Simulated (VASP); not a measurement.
# Rb3GaBr6 (Cm) in VASP: single point with PBEsol

Aim: the single point of Rb3GaBr6 with PBEsol.

Everything below comes from runs of VASP 6.6.1. Logs are shortened: lines on timing, memory, paths and dates and some standing lists are left out, and cuts for length are marked.

## (1) The cell of the first run

The structure is monoclinic, space group Cm (No. 8). The conventional cell has a = 11.624 Å, b = 11.624 Å, c = 8.219 Å, α = 90.00°, β = 135.00°, γ = 90.00°. Within 5.2 Å of Rb (site symmetry 1) lie 12 Br at 3.97 to 4.29 Å and 4 Ga at 5.03 Å and 4 Rb at 5.03 Å. Within 4.3 Å of Rb (site symmetry m) lie 6 Br at 3.24 to 3.25 Å. Ga (site symmetry m) has 6 Br at 2.57 to 2.58 Å within 3.4 Å. Br (site symmetry 1) has 1 Ga at 2.57 Å and 1 Rb at 3.24 Å within 3.4 Å. Br (site symmetry m) has 1 Ga at 2.58 Å and 1 Rb at 3.25 Å and 1 Br at 3.48 Å within 3.5 Å. Within 3.7 Å of Br (site symmetry m) lie 1 Ga at 2.57 Å and 1 Rb at 3.24 Å and 4 Br at 3.48 to 3.63 Å. Within 3.4 Å of Br (site symmetry m) lie 1 Ga at 2.57 Å and 1 Rb at 3.24 Å. Br (site symmetry m) has 1 Ga at 2.57 Å and 1 Rb at 3.24 Å within 3.4 Å.

## (2) Single point, PBEsol (one atom moved)

INCAR reads:

```
PREC = Accurate
ENCUT = 520
EDIFF = 1E-7
ISMEAR = 0
SIGMA = 0.02
LREAL = False
LASPH = True
NELM = 100
ALGO = Normal
ISIF = 2
LWAVE = False
LCHARG = True
GGA = PS
LELF = True
LVHAR = True
NBANDS = 52
```

KPOINTS reads:

```
Automatic mesh
0
Gamma
  4 4 4
```

POSCAR reads:

```
Rb3GaBr6
1.0
    0.0000000000      5.8119520000      5.8119520000
    5.8119520000      0.0000000000      5.8119520000
    5.8119520000      5.8119520000      0.0000000000
Rb Ga Br
3 1 6
Direct
    0.7500000000      0.7500000000      0.7500000000
    0.2500000000      0.2500000000      0.2500000000
    0.5000000000      0.5000000000      0.5000000000
    0.0000000000      0.0000000000      0.0000000000
    0.7789940000      0.2210060000      0.2210060000
    0.2403626636      0.2016493364      0.7983506636
    0.2210060000      0.7789940000      0.7789940000
    0.2210060000      0.7789940000      0.2210060000
    0.7789940000      0.2210060000      0.7789940000
    0.7789940000      0.7789940000      0.2210060000
```

Potentials or basis: VASP PAW PBE potentials, release 64 (Rb_sv, Ga_d, Br).

Run with:

```console
$ cat potpaw_PBE.64/Rb_sv/POTCAR potpaw_PBE.64/Ga_d/POTCAR potpaw_PBE.64/Br/POTCAR > POTCAR
$ mpirun -np 1 vasp_std > vasp.out
```

OUTCAR:

```text
PREC = Accurate
   ENCUT = 520
   EDIFF = 1E-7
   ISMEAR = 0
   LREAL = False
   LASPH = True
   NELM = 100
   ISIF = 2
   GGA = PS

 ion  position               nearest neighbor table
   1  0.750  0.750  0.750-   6 3.97   9 4.12  10 4.12  10 4.12   9 4.12   7 4.12   7 4.12   8 4.12
                             5 4.12   5 4.12   8 4.12   6 4.29   3 5.03   3 5.03   3 5.03   3 5.03
   2  0.250  0.250  0.250-   6 3.97  10 4.12   8 4.12  10 4.12   5 4.12   5 4.12   8 4.12   9 4.12
                             9 4.12   7 4.12   7 4.12   6 4.29   3 5.03   3 5.03   3 5.03   3 5.03
   3  0.500  0.500  0.500-   5 3.24   7 3.24   8 3.24   9 3.24  10 3.24   6 3.25   1 5.03   2 5.03
                             2 5.03   2 5.03   2 5.03   1 5.03   1 5.03   1 5.03
   4  0.000  0.000  0.000-   5 2.57   7 2.57   8 2.57   9 2.57  10 2.57   6 2.58
   5  0.779  0.221  0.221-   4 2.57   3 3.24   2 4.12   2 4.12   1 4.12   1 4.12
   6  0.240  0.202  0.798-   4 2.58   3 3.25   1 3.97   2 3.97   1 4.29   2 4.29
   7  0.221  0.779  0.779-   4 2.57   3 3.24   1 4.12   1 4.12   2 4.12   2 4.12
   8  0.221  0.779  0.221-   4 2.57   3 3.24   2 4.12   2 4.12   1 4.12   1 4.12
   9  0.779  0.221  0.779-   4 2.57   3 3.24   1 4.12   1 4.12   2 4.12   2 4.12
  10  0.779  0.779  0.221-   4 2.57   3 3.24   1 4.12   1 4.12   2 4.12   2 4.12

  LATTYP: Found a face centered cubic cell.
 ALAT       =    11.6239040000

  Lattice vectors:

 A1 = (   0.0000000000,   5.8119520000,   5.8119520000)
 A2 = (   5.8119520000,   0.0000000000,   5.8119520000)
 A3 = (   5.8119520000,   5.8119520000,   0.0000000000)

Analysis of symmetry for initial positions (statically):
=====================================================================
 Subroutine PRICEL returns:
 Original cell was already a primitive cell.

 Routine SETGRP: Setting up the symmetry group for a
 face centered cubic supercell.

 Subroutine GETGRP returns: Found  2 space group operations
 (whereof  2 operations were pure point group operations)
 out of a pool of 48 trial point group operations.

The static configuration has the point symmetry C_1h.

Analysis of symmetry for dynamics (positions and initial velocities):
=====================================================================
 Subroutine PRICEL returns:
 Original cell was already a primitive cell.

 Routine SETGRP: Setting up the symmetry group for a
 face centered cubic supercell.

 Subroutine GETGRP returns: Found  2 space group operations
 (whereof  2 operations were pure point group operations)
 out of a pool of 48 trial point group operations.

The dynamic configuration has the point symmetry C_1h.

 Subroutine INISYM returns: Found  2 space group operations
 (whereof  2 operations are pure point group operations),
 and found     1 'primitive' translations

----------------------------------------------------------------------------------------

                                     Primitive cell

  volume of cell :     392.6414

  direct lattice vectors                    reciprocal lattice vectors
     0.000000000  5.811952000  5.811952000    -0.086029616  0.086029616  0.086029616
     5.811952000  0.000000000  5.811952000     0.086029616 -0.086029616  0.086029616
     5.811952000  5.811952000  0.000000000     0.086029616  0.086029616 -0.086029616

  length of vectors
     8.219341342  8.219341342  8.219341342     0.149007666  0.149007666  0.149007666

  position of ions in fractional coordinates (direct lattice)
     0.750000000  0.750000000  0.750000000
     0.250000000  0.250000000  0.250000000
     0.500000000  0.500000000  0.500000000
     0.000000000  0.000000000  0.000000000
     0.778994000  0.221006000  0.221006000
     0.240362664  0.201649336  0.798350664
     0.221006000  0.778994000  0.778994000
     0.221006000  0.778994000  0.221006000
     0.778994000  0.221006000  0.778994000
     0.778994000  0.778994000  0.221006000

  ion indices of the primitive-cell ions
   primitive index   ion index
                 1           1
                 2           2
                 3           3
                 4           4
                 5           5
                 6           6
                 7           7
                 8           8
                 9           9
                10          10

----------------------------------------------------------------------------------------

 KPOINTS: Automatic mesh

Automatic generation of k-mesh.
 Grid dimensions read from file:
 generate k-points for:    4    4    4

 Generating k-lattice:

  Cartesian coordinates                     Fractional coordinates (reciprocal lattice)
    -0.021507404  0.021507404  0.021507404     0.250000000  0.000000000  0.000000000
     0.021507404 -0.021507404  0.021507404     0.000000000  0.250000000  0.000000000
     0.021507404  0.021507404 -0.021507404     0.000000000  0.000000000  0.250000000

  Length of vectors
     0.037251917  0.037251917  0.037251917

  Shift w.r.t. Gamma in fractional coordinates (k-lattice)
     0.000000000  0.000000000  0.000000000

 Subroutine IBZKPT returns following result:
 ===========================================

 Found     24 irreducible k-points:

 Following reciprocal coordinates:
            Coordinates               Weight
  0.000000  0.000000  0.000000      1.000000
  0.250000  0.000000  0.000000      4.000000
  0.000000  0.250000  0.000000      4.000000
  0.500000  0.000000  0.000000      2.000000
  0.000000  0.500000  0.000000      2.000000
  0.250000  0.250000  0.000000      2.000000
[... 16 lines left out ...]
  0.250000 -0.250000  0.500000      2.000000
  0.500000  0.250000 -0.250000      2.000000
   k-points           NKPTS =     24   k-points in BZ     NKDIM =     24   number of bands    NBANDS=     52
   number of dos      NEDOS =    301   number of ions     NIONS =     10
   total plane-waves  NPLWV = 262144
   dimension x,y,z NGX =    64 NGY =   64 NGZ =   64
   dimension x,y,z NGXF=   128 NGYF=  128 NGZF=  128
   ions per type =               3   1   6
   NGX,Y,Z   is equivalent  to a cutoff of  12.94, 12.94, 12.94 a.u.
   NGXF,Y,Z  is equivalent  to a cutoff of  25.89, 25.89, 25.89 a.u.
 SYSTEM =  unknown system
   PREC   = accura    normal or accurate (medium, high low for compatibility)
   ISTART =      0    job   : 0-new  1-cont  2-samecut
   ICHARG =      2    charge: 1-file 2-atom 10-const
   ISPIN  =      1    spin polarized calculation?
   LNONCOLLINEAR =      F non collinear calculations
   LSORBIT =      F    spin-orbit coupling
   LASPH  =      T    aspherical Exc in radial PAW
   ENCUT  =  520.0 eV  38.22 Ry    6.18 a.u.  15.28 15.28 15.28*2*pi/ulx,y,z
   NELM   =    100;   NELMIN=  2; NELMDL= -5     # of ELM steps
   EDIFF  = 0.1E-06   stopping-criterion for ELM
   LREAL  =      F    real-space projection
   EDIFFG = 0.1E-05   stopping-criterion for IOM
   NSW    =      0    number of steps for IOM
   IBRION =     -1    ionic relax: 0-MD 1-quasi-New 2-CG
   NFREE  =      0    steps in history (QN), initial steepest desc. (CG)
   ISIF   =      2    stress and relaxation
   ISYM   =      2    0-nonsym 1-usesym 2-fastsym
   POTIM  = 0.5000    time-step for ionic-motion
   TEBEG  =    0.0;   TEEND  =   0.0 temperature during run
   PSTRESS=    0.0 pullay stress
   NELECT =      82.0000    total number of electrons
   NUPDOWN=      -1.0000    fix difference up-down
   EMIN   =  10.00;   EMAX   =-10.00  energy-range for DOS
   EFERMI =   0.00;   METHOD = LEGACY
   ISMEAR =     0;   SIGMA  =   0.02  broadening in eV -4-tet -1-fermi 0-gaus
   EFERMI_NEDOS =   21; number of points for ismear=-14 and -15
   IALGO  =     38    algorithm
   IMIX   =      4    mixing-type and parameters
     AMIX     =   0.40;   BMIX     =  1.00
     AMIX_MAG =   1.60;   BMIX_MAG =  1.00
  volume/ion in A,a.u.               =      39.26       264.97
  Fermi-wavevector in a.u.,A,eV,Ry     =   0.971287  1.835466 12.835706  0.943398
  Thomas-Fermi vector in A             =   2.101491
   LORBIT       =      0    0 simple, 1 ext, 2 COOP (PROOUT), +10 PAW based schemes
   GGA     = PS    functional components
   LHFCALC =     F    Hartree Fock is set to
   AEXX    =    0.0000 exact exchange contribution
   IVDW    =     0    specifies the selected vdW correction
   LEPSILON=     F    determine dielectric tensor
   LRPA    =     F    only Hartree local field effects (RPA)
 non-spin polarized calculation
 Gauss-broadening in eV      SIGMA  =   0.02
  energy-cutoff  :      520.00
  volume of cell :      392.64
 maximum number of plane-waves:     10657
 NGX is ok and might be reduce to    64
   NGX = 31   NGY = 31   NGZ = 31

 number of electron      81.9999988 magnetization

 Free energy of the ion-electron system (eV)
  ---------------------------------------------------
  ext. energy  EPLUGINS =         0.00000000
  ---------------------------------------------------
  free energy    TOTEN  =       -30.53874011 eV

  energy without entropy =      -30.53874011  energy(sigma->0) =      -30.53874011

 E-fermi :  -0.9534     XC(G=0):  -7.3873

 val. band max:       -1.1343293111   @ k =   0.0000   0.0000   0.0000
 cond. band min:       0.8948909252   @ k =   0.0000   0.0000   0.0000
 fundamental gap:      2.0292202363
 Fermi energy:        -0.9533644707

 k-point     1 :       0.0000    0.0000    0.0000
  band No.  band energies     occupation
      1     -26.7430      2.00000
      2     -26.7426      2.00000
      3     -26.1478      2.00000
      4     -15.2674      2.00000
      5     -15.2625      2.00000
      6     -15.0189      2.00000
[... 44 lines left out ...]
     51       4.9847      0.00000
     52       4.9975      0.00000

 k-point     2 :       0.2500    0.0000    0.0000
  band No.  band energies     occupation
      1     -26.7430      2.00000
      2     -26.7426      2.00000
      3     -26.1478      2.00000
      4     -15.2688      2.00000
      5     -15.2640      2.00000
      6     -15.0188      2.00000
[... 1202 lines left out ...]
 k-point    24 :       0.5000    0.2500   -0.2500
  band No.  band energies     occupation
      1     -26.7428      2.00000
      2     -26.7428      2.00000
      3     -26.1478      2.00000
      4     -15.2693      2.00000
      5     -15.2645      2.00000
      6     -15.0188      2.00000
[... 44 lines left out ...]
     51       5.9391      0.00000
     52       6.0491      0.00000

------------------------ aborting loop because EDIFF is reached ----------------------------------------

  FORCE on cell =-STRESS in cart. coord.  units (eV):
  Direction    XX          YY          ZZ          XY          YZ          ZX
  --------------------------------------------------------------------------------------
  -------------------------------------------------------------------------------------
  Total       -2.8068880     -2.7437891     -2.7339996      0.0000000     -0.6376723      0.0000000
  in kB      -11.4535367    -11.1960611    -11.1561150      0.0000000     -2.6020288      0.0000000
  external PRESSURE =     -11.2685709 kB  Pullay stress =       0.0000000 kB

 VOLUME and BASIS-vectors are now :
 -----------------------------------------------------------------------------
  energy-cutoff  :      520.00
  volume of cell :      392.64
      direct lattice vectors                 reciprocal lattice vectors
     0.000000000  5.811952000  5.811952000    -0.086029616  0.086029616  0.086029616
     5.811952000  0.000000000  5.811952000     0.086029616 -0.086029616  0.086029616
     5.811952000  5.811952000  0.000000000     0.086029616  0.086029616 -0.086029616

 POSITION                                       TOTAL-FORCE (eV/Angst)
 -----------------------------------------------------------------------------------
      8.71793      8.71793      8.71793         0.026012     -0.016464      0.000181
      2.90598      2.90598      2.90598        -0.026012     -0.016464      0.000181
      5.81195      5.81195      5.81195        -0.000000     -0.028050     -0.007966
      0.00000      0.00000      0.00000        -0.000000      0.089241      0.003008
      2.56895      5.81195      5.81195        -0.181746     -0.022287      0.007175
      5.81195      6.03695      2.56895        -0.000000     -0.209281     -0.143211
      9.05495      5.81195      5.81195         0.181746     -0.022287      0.007175
      5.81195      2.56895      5.81195        -0.000000     -0.046968     -0.151169
      5.81195      9.05495      5.81195        -0.000000      0.276548      0.111275
      5.81195      5.81195      9.05495        -0.000000     -0.003989      0.173350
 -----------------------------------------------------------------------------------
    total drift:                                0.000000     -0.000049     -0.000245

  FREE ENERGIE OF THE ION-ELECTRON SYSTEM (eV)
  ---------------------------------------------------
  free  energy   TOTEN  =       -30.5387401143 eV

  energy  without entropy=      -30.5387401143  energy(sigma->0) =      -30.53874011
```

Run time: 17 min. Hardware: 1 thread of Intel Xeon Platinum 8259CL at 2.50GHz (Skylake/Cascade Lake), shared host; peak memory 0.84 GiB.

Results:

```
Free energy            : -30.5387 eV
Pressure               : -1.1 GPa
Largest force          : 0.298 eV/Å
Band gap on the k mesh : 2.03 eV
```

Forces in eV/Å, atoms in the order of the input:
```
Rb   0.026 -0.016  0.000
Rb  -0.026 -0.016  0.000
Rb   0.000 -0.028 -0.008
Ga   0.000  0.089  0.003
Br  -0.182 -0.022  0.007
Br   0.000 -0.209 -0.143
Br   0.182 -0.022  0.007
Br   0.000 -0.047 -0.151
Br   0.000  0.277  0.111
Br   0.000 -0.004  0.173
```

Caveat: the cell differs from its parent crystal (one atom moved); the PAW data sets were made with another functional, which shifts forces and pressure a little. A k mesh can miss the band edges.
